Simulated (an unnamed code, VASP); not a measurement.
# ZrO2: VASP beside the unnamed code

Aim: how closely do two programs agree when they are given the same cell, functional and k mesh? Of the first pair: The cell is taken from a series of runs on this material, whose earlier steps may have relaxed, scaled, displaced or heated it; both programs get it as it stands.

Program: the unnamed code. Level of theory: plane waves, with VASP 6.6.1 beside it; PBEsol. Results are calculated unless marked as measured.

## Step 1: Set-up

It takes space group P2_1/c (No. 14, monoclinic). Conventional cell: a = 5.128 Å, b = 5.211 Å, c = 5.296 Å, α = 90.00°, β = 99.61°, γ = 90.00°. Zr has 7 O at 2.05 to 2.25 Å nearest. O has 3 Zr at 2.05 to 2.15 Å nearest. Nearest to O lie 4 Zr at 2.15 to 2.25 Å. Farther neighbours and most contacts between anions are not listed.

## Step 2: unnamed code: relaxation of cell and atoms, PBEsol

The unnamed code runs on its PAW soft_1 files.

The relaxed volume is the usual yardstick between codes: in a stiff, nearly cubic crystal its relative difference is about their pressure difference at one cell divided by the bulk modulus.

The input, input.yaml:

```yaml
crystal:
  lattice:
    - [5.1278250291, 0.0, -0.0175184021]
    - [0.0, 5.2114257727, 0.0]
    - [-0.8659381829, 0.0, 5.2242298263]
  atoms:
    - { symbol: Zr, position: [0.2771570427, 0.0432543268, 0.2094620427] }
    - { symbol: Zr, position: [0.7228429573, 0.5432543268, 0.2905379573] }
    - { symbol: Zr, position: [0.7228429573, 0.9567456732, 0.7905379573] }
    - { symbol: Zr, position: [0.2771570427, 0.4567456732, 0.7094620427] }
    - { symbol: O, position: [0.0700269611, 0.336551463, 0.341273038] }
    - { symbol: O, position: [0.9299730389, 0.836551463, 0.158726962] }
    - { symbol: O, position: [0.9299730389, 0.663448537, 0.658726962] }
    - { symbol: O, position: [0.0700269611, 0.163448537, 0.841273038] }
    - { symbol: O, position: [0.4486463154, 0.757720988, 0.4795417862] }
    - { symbol: O, position: [0.5513536846, 0.257720988, 0.0204582138] }
    - { symbol: O, position: [0.5513536846, 0.242279012, 0.5204582138] }
    - { symbol: O, position: [0.4486463154, 0.742279012, 0.9795417862] }
kpoints:
  mp_grid: { grid: [6, 6, 6] }
scf:
  occupations: { method: fermi_dirac, width: 0.02 }
hamiltonian:
  xc: pbesol
  pseudopotentials: { kind: paw, paw: { folder: soft_1 }, xc_functional: pbe }
basis:
  ecutwfc: 600
output:
  forces: true
  stress: true
relax:
  f_tol: 0.005
  max_steps: 70
  cell: { stress_tol: 0.02, p_target: 0 }
```

The run is started by

```bash
$ dft run input.yaml --threads 4 --pin off --max-ram 10240MiB --backend cpu --events-out ev --progress --plain --runs-dir out
```

Numbers of over 12 decimals in the logs are rounded to 6 here.

The log of the run:

```text
Engine: dft, aarch64-unknown-linux-gnu
Pseudopotentials: kind: paw
Pseudopotential: Zr, paw, valence charge 12, recommended cutoff 420 eV (normal), soft_1/Zr.paw
Pseudopotential: O, paw, valence charge 6, recommended cutoff 420 eV (normal), soft_1/O.paw
Functional definition: PBEsol
  exchange = pbesol_x
  correlation = pbesol_c
Crystal: 12 atoms, lattice volume = 139.529 Å³
Basis set: ecut = 600 eV, 4651 PW (Γ), exchange–correlation on 90×90×90 points (8 copies of the dense FFT grid, shifted against one another)
Bands: 60, of which v1, the nominal top of the filled ones, is band 48 counted from 1 (47 counted from 0)
Symmetry: 4 space group operations
Space group: P21/c (ITA 14), of the structure as read, at distance tolerance 5.2e-5 Å
k-points: 80 of 216
Non-local potential: Zr, projectors of the file, l = 0: 3, l = 1: 2, l = 2: 2, l = 3: 1
Non-local potential: O, projectors of the file, l = 0: 2, l = 1: 2, l = 2: 1
PAW form: soft (Blöchl's): semilocal exchange-correlation on the pseudo side does not see the compensation charge
PAW frozen core: Zr, regenerated for the run's functional, and the local potential with it (the file was generated under x = pbe(κ = 0.804, μ = 0.219515), c = pbe(β = 0.066725))
PAW frozen core: O, regenerated for the run's functional, and the local potential with it (the file was generated under x = pbe(κ = 0.804, μ = 0.219515), c = pbe(β = 0.066725))
PAW one-centre angular grid: Zr, 590 points (default); XC on 64 Gauss nodes
PAW one-centre angular grid: O, 110 points (default); XC on 64 Gauss nodes
Initial density: superposition of atomic densities (chi_scale 0.1, normalization cell, long waves kept (reshape's long-wave potential 0.02 eV rms))
Initial wavefunctions: pseudopotential atomic-orbital guess
Functional: x = pbesol(κ = 0.804, μ = 0.123457), c = pbesol(β = 0.046)
SCF iter   1: F=—  HF=-21023.670185 eV  |F-HF|=—  |Δ(HF+E_count)|=         —  Δρ=5.20e-2  dr2=3.44e0  ethr=3.10e-3  ⟨swp⟩=6.0  Hψ=18065  notcnv=0  defer=13
preconditioner: auto → Resta (q_TF=auto, 2.563 Å⁻¹)  ε∞=4.1  [insulator: Δε(μ)=3.458 eV  Ē_g=16.787 eV  σ=0.020 eV  W_gap=1.00  n_scr=34 (ndim 8)  ℏωp=29.5 eV  f_vac=0.000  D(μ)=0.00/eV (n_scr^D=0)  ε∞_Penn≈4.1]
SCF iter   2: F=—  HF=-21023.381179 eV  |F-HF|=—  |Δ(HF+E_count)|=   2.89e-1  Δρ=3.06e-2  dr2=1.13e0  ethr=3.10e-3  ⟨swp⟩=2.0  Hψ=6026  notcnv=0  defer=454
SCF iter   3: F=—  HF=-21023.293486 eV  |F-HF|=—  |Δ(HF+E_count)|=   8.77e-2  Δρ=1.41e-2  dr2=2.85e-1  ethr=1.18e-3  ⟨swp⟩=2.5  Hψ=6839  notcnv=0  defer=454
SCF iter   4: F=—  HF=-21023.239645 eV  |F-HF|=—  |Δ(HF+E_count)|=   5.38e-2  Δρ=3.38e-3  dr2=1.46e-2  ethr=2.97e-4  ⟨swp⟩=2.0  Hψ=7977  notcnv=0  defer=458
SCF iter   5: F=—  HF=-21023.247108 eV  |F-HF|=—  |Δ(HF+E_count)|=   7.46e-3  Δρ=1.46e-3  dr2=2.48e-3  ethr=1.52e-5  ⟨swp⟩=2.0  Hψ=6862  notcnv=0  defer=461
SCF iter   6: F=—  HF=-21023.247140 eV  |F-HF|=—  |Δ(HF+E_count)|=   3.27e-5  Δρ=6.65e-4  dr2=4.71e-4  ethr=2.58e-6  ⟨swp⟩=2.0  Hψ=7271  notcnv=0  defer=461
SCF iter   7: F=—  HF=-21023.247208 eV  |F-HF|=—  |Δ(HF+E_count)|=   6.75e-5  Δρ=1.69e-4  dr2=3.88e-5  ethr=4.91e-7  ⟨swp⟩=2.0  Hψ=6191  notcnv=0  defer=461
SCF iter   8: F=—  HF=-21023.247125 eV  |F-HF|=—  |Δ(HF+E_count)|=   8.33e-5  Δρ=3.62e-5  dr2=2.02e-6  ethr=4.04e-8  ⟨swp⟩=2.0  Hψ=6263  notcnv=0  defer=461
SCF iter   9: F=-21023.247126 eV  HF=-21023.247126 eV  |F-HF|=2.99e-8  |Δ(HF+E_count)|=   1.50e-6  Δρ=4.72e-6  dr2=3.67e-8  ethr=1.04e-10  ⟨swp⟩=3.3  Hψ=19680  notcnv=0
SCF 1 converged in 9 iterations: F = -21023.247126 eV  dr2 = 3.67e-8
  greatest PAW one-centre occupation: 0.996 electrons in one spin orbital (limit 2), on the Zr atom at site 3 (counted from 0), in its partial waves of l = 0
relax step   1: F+E_penalty+E_count = -21023.24712612 eV  Δ(F+E_penalty+E_count) = +0.000e0 eV  max|allowed force component| = 4.096e-4 eV/Å  Δτ_max = 0.0000 Å  P = +0.000 GPa  Ω = 139.529 Å³  (9 SCF iters, dr2 threshold 1.00e-7 eV, accepted)
Initial density: handed on by an earlier stage of this run
Initial wavefunctions: pseudopotential atomic-orbital guess (no wavefunctions were taken with the density)
iter 1 solved again at ethr=2.99e-8 eV; its pass at ethr=3.10e-3 eV (dr2=2.87e-5 eV) is discarded
SCF iter   1: F=—  HF=-21023.247240 eV  |F-HF|=—  |Δ(HF+E_count)|=         —  Δρ=4.72e-6  dr2=3.60e-8  ethr=2.99e-8  ⟨swp⟩=4.1  Hψ=35068  notcnv=0
preconditioner: auto → Resta (q_TF=auto, 2.563 Å⁻¹)  ε∞=4.1  [insulator: Δε(μ)=3.595 eV  Ē_g=16.715 eV  σ=0.020 eV  W_gap=1.00  n_scr=34 (ndim 8)  ℏωp=29.5 eV  f_vac=0.022  D(μ)=0.00/eV (n_scr^D=0)  ε∞_Penn≈4.1]
SCF iter   2: F=—  HF=-21023.247126 eV  |F-HF|=—  |Δ(HF+E_count)|=   1.14e-4  Δρ=3.17e-6  dr2=1.78e-8  ethr=3.75e-11  ⟨swp⟩=2.6  Hψ=8438  notcnv=0
SCF iter   3: F=—  HF=-21023.247126 eV  |F-HF|=—  |Δ(HF+E_count)|=   1.77e-8  Δρ=2.07e-6  dr2=4.61e-9  ethr=1.85e-11  ⟨swp⟩=2.0  Hψ=7300  notcnv=0
SCF iter   4: F=—  HF=-21023.247126 eV  |F-HF|=—  |Δ(HF+E_count)|=  9.28e-10  Δρ=4.65e-7  dr2=2.50e-10  ethr=4.80e-12  ⟨swp⟩=2.0  Hψ=6599  notcnv=0
SCF iter   5: F=—  HF=-21023.247126 eV  |F-HF|=—  |Δ(HF+E_count)|=  6.55e-11  Δρ=2.24e-7  dr2=5.25e-11  ethr=1.00e-12  ⟨swp⟩=2.1  Hψ=6406  notcnv=0
SCF iter   6: F=-21023.247126 eV  HF=-21023.247126 eV  |F-HF|=7.28e-12  |Δ(HF+E_count)|=  7.28e-12  Δρ=1.20e-7  dr2=1.71e-11  ethr=1.00e-12  ⟨swp⟩=6.0  Hψ=20589  notcnv=0
SCF 2 converged in 6 iterations: F = -21023.247126 eV  dr2 = 1.71e-11
  greatest PAW one-centre occupation: 0.996 electrons in one spin orbital (limit 2), on the Zr atom at site 2 (counted from 0), in its partial waves of l = 0
relax step   2: F+E_penalty+E_count = -21023.24712612 eV  Δ(F+E_penalty+E_count) = -4.955e-9 eV  max|allowed force component| = 4.006e-4 eV/Å  Δτ_max = 0.0000 Å  P = +0.000 GPa  Ω = 139.529 Å³  stress off target by 3.09e-3 GPa  SCF on the basis re-selected at this cell (its energy is not comparable with the rows above)  (6 SCF iters)
basis re-selected at this cell: Δ(F+E_penalty+E_count) = -4.955e-9 eV, ΔP = -0.000 GPa vs the last step (what re-selecting the basis moved, of the pressure what is left beyond the Pulay correction that the steps carried, after the strain that the cell walked since its last selection, with what the two solves' SCF thresholds leave and, on support functions, any second-order correction that the steps lacked; it is no m [...]
SCF converged after 6 iterations
Free energy (F): -21023.247126 eV
Harris-Foulkes:  -21023.247126 eV  (|F-HF|=7.28e-12)
Internal energy: -21023.247126 eV  (E = F + TS)
E sigma→0 (E₀):  -21023.247126 eV
Fermi energy:    12.248385 eV
--- Per-component energies (eV) ---
  E_band       = -364.805592
  E_kinetic    = 2618.043071
  E_local      = -4936.697635  (includes V_loc(G=0)·N_el)
  E_nonlocal   = 715.656646
  E_hartree    = 1713.802237
  E_xc         = -1187.280217
  E_vxc        = -1464.563618  (∫ρ·V_xc dr)
  E_paw        = -12892.488286  (= ΣΔE_a)
  E_vpaw       = -724.850059  (= ΣTr[D̂ρ^β])
  E_aug_tail   = 0.001530  (compensation charges beyond the density's cutoff)
  E_ewald      = -7055.229659
  E_core_change = 0.945187  (= ΣΔE_core)
  E_smearing   = -0.000000  (= −TS)
  E_closure    = -0.000000  (closes the sum)
  Σ components = -21023.247126   (vs F -21023.247126, Δ=0.00e0)
--- Forces (eV/Å), atoms counted from 1 ---
  atom   1  Zr     0.00028121     0.00040065     0.00023665
  atom   2  Zr    -0.00028121     0.00040065    -0.00023665
  atom   3  Zr    -0.00028121    -0.00040065    -0.00023665
  atom   4  Zr     0.00028121    -0.00040065     0.00023665
  atom   5  O      0.00021769    -0.00021787     0.00009357
  atom   6  O     -0.00021769    -0.00021787    -0.00009357
  atom   7  O     -0.00021769     0.00021787    -0.00009357
  atom   8  O      0.00021769     0.00021787     0.00009357
  atom   9  O      0.00021130     0.00014230     0.00030024
  atom  10  O     -0.00021130     0.00014230    -0.00030024
  atom  11  O     -0.00021130    -0.00014230    -0.00030024
  atom  12  O      0.00021130    -0.00014230     0.00030024
  max |Σ_I F_I| component: 5.42e-20 eV/Å
--- Stress (GPa, compression-positive) ---
        0.002304       0.000000       0.001655
        0.000000      -0.000965       0.000000
        0.001655       0.000000      -0.000391
  P = ⅓ Tr σ = 0.0003 GPa (0.003 kbar)
--- Relaxed structure (1 steps of the walk, 1 accepted, 1 SCFs on fresh bases) ---
  F+E_penalty+E_count = -21023.24712612 eV   max|allowed force component| = 4.006e-4 eV/Å   (the final SCF, on the basis selected at the relaxed cell)
  cell:  # Å, volume = 139.5295 Å³
    - [5.1278250291, 0.0, -0.0175184021]
    - [0.0, 5.2114257727, 0.0]
    - [-0.8659381829, 0.0, 5.2242298263]
  atoms:
    - { symbol: Zr, position: [0.2771570427, 0.043254, 0.2094620427] }
    - { symbol: Zr, position: [0.7228429573, 0.543254, 0.290538] }
    - { symbol: Zr, position: [0.7228429573, 0.956746, 0.790538] }
    - { symbol: Zr, position: [0.2771570427, 0.456746, 0.709462] }
    - { symbol: O, position: [0.070027, 0.336551, 0.341273038] }
    - { symbol: O, position: [0.9299730389, 0.836551, 0.158726962] }
    - { symbol: O, position: [0.9299730389, 0.663449, 0.658727] }
    - { symbol: O, position: [0.070027, 0.163449, 0.841273038] }
    - { symbol: O, position: [0.448646, 0.757721, 0.479542] }
    - { symbol: O, position: [0.5513536846, 0.257721, 0.020458] }
    - { symbol: O, position: [0.5513536846, 0.242279, 0.5204582138] }
    - { symbol: O, position: [0.448646, 0.742279, 0.979542] }
```

Together with a second run for the bands (not shown), it took 47 s on 4 threads of Arm Neoverse V2, shared host.

Reading the cycles: dr2 is the Hartree energy of the density residual (eV), the measure of convergence; HF is the Harris–Foulkes estimate of the energy, which meets the free energy F at convergence.

(Continued in part 2 of 3.)

[Lines on the potential files, build, host, timing and source positions are cut from VASP's logs without a mark.]

[Logs are printed without paths, hosts, clocks, repeated set-up lines and the standing remarks that a program may print on its own settings, such as how far it seeks lower states.]

[Hosts, paths, dates, database ids (printed as entryN), source tags and the programs' standing remarks are cut or masked in the printed files.]

[VASP runs that did not converge can be left out without a line of their own.]
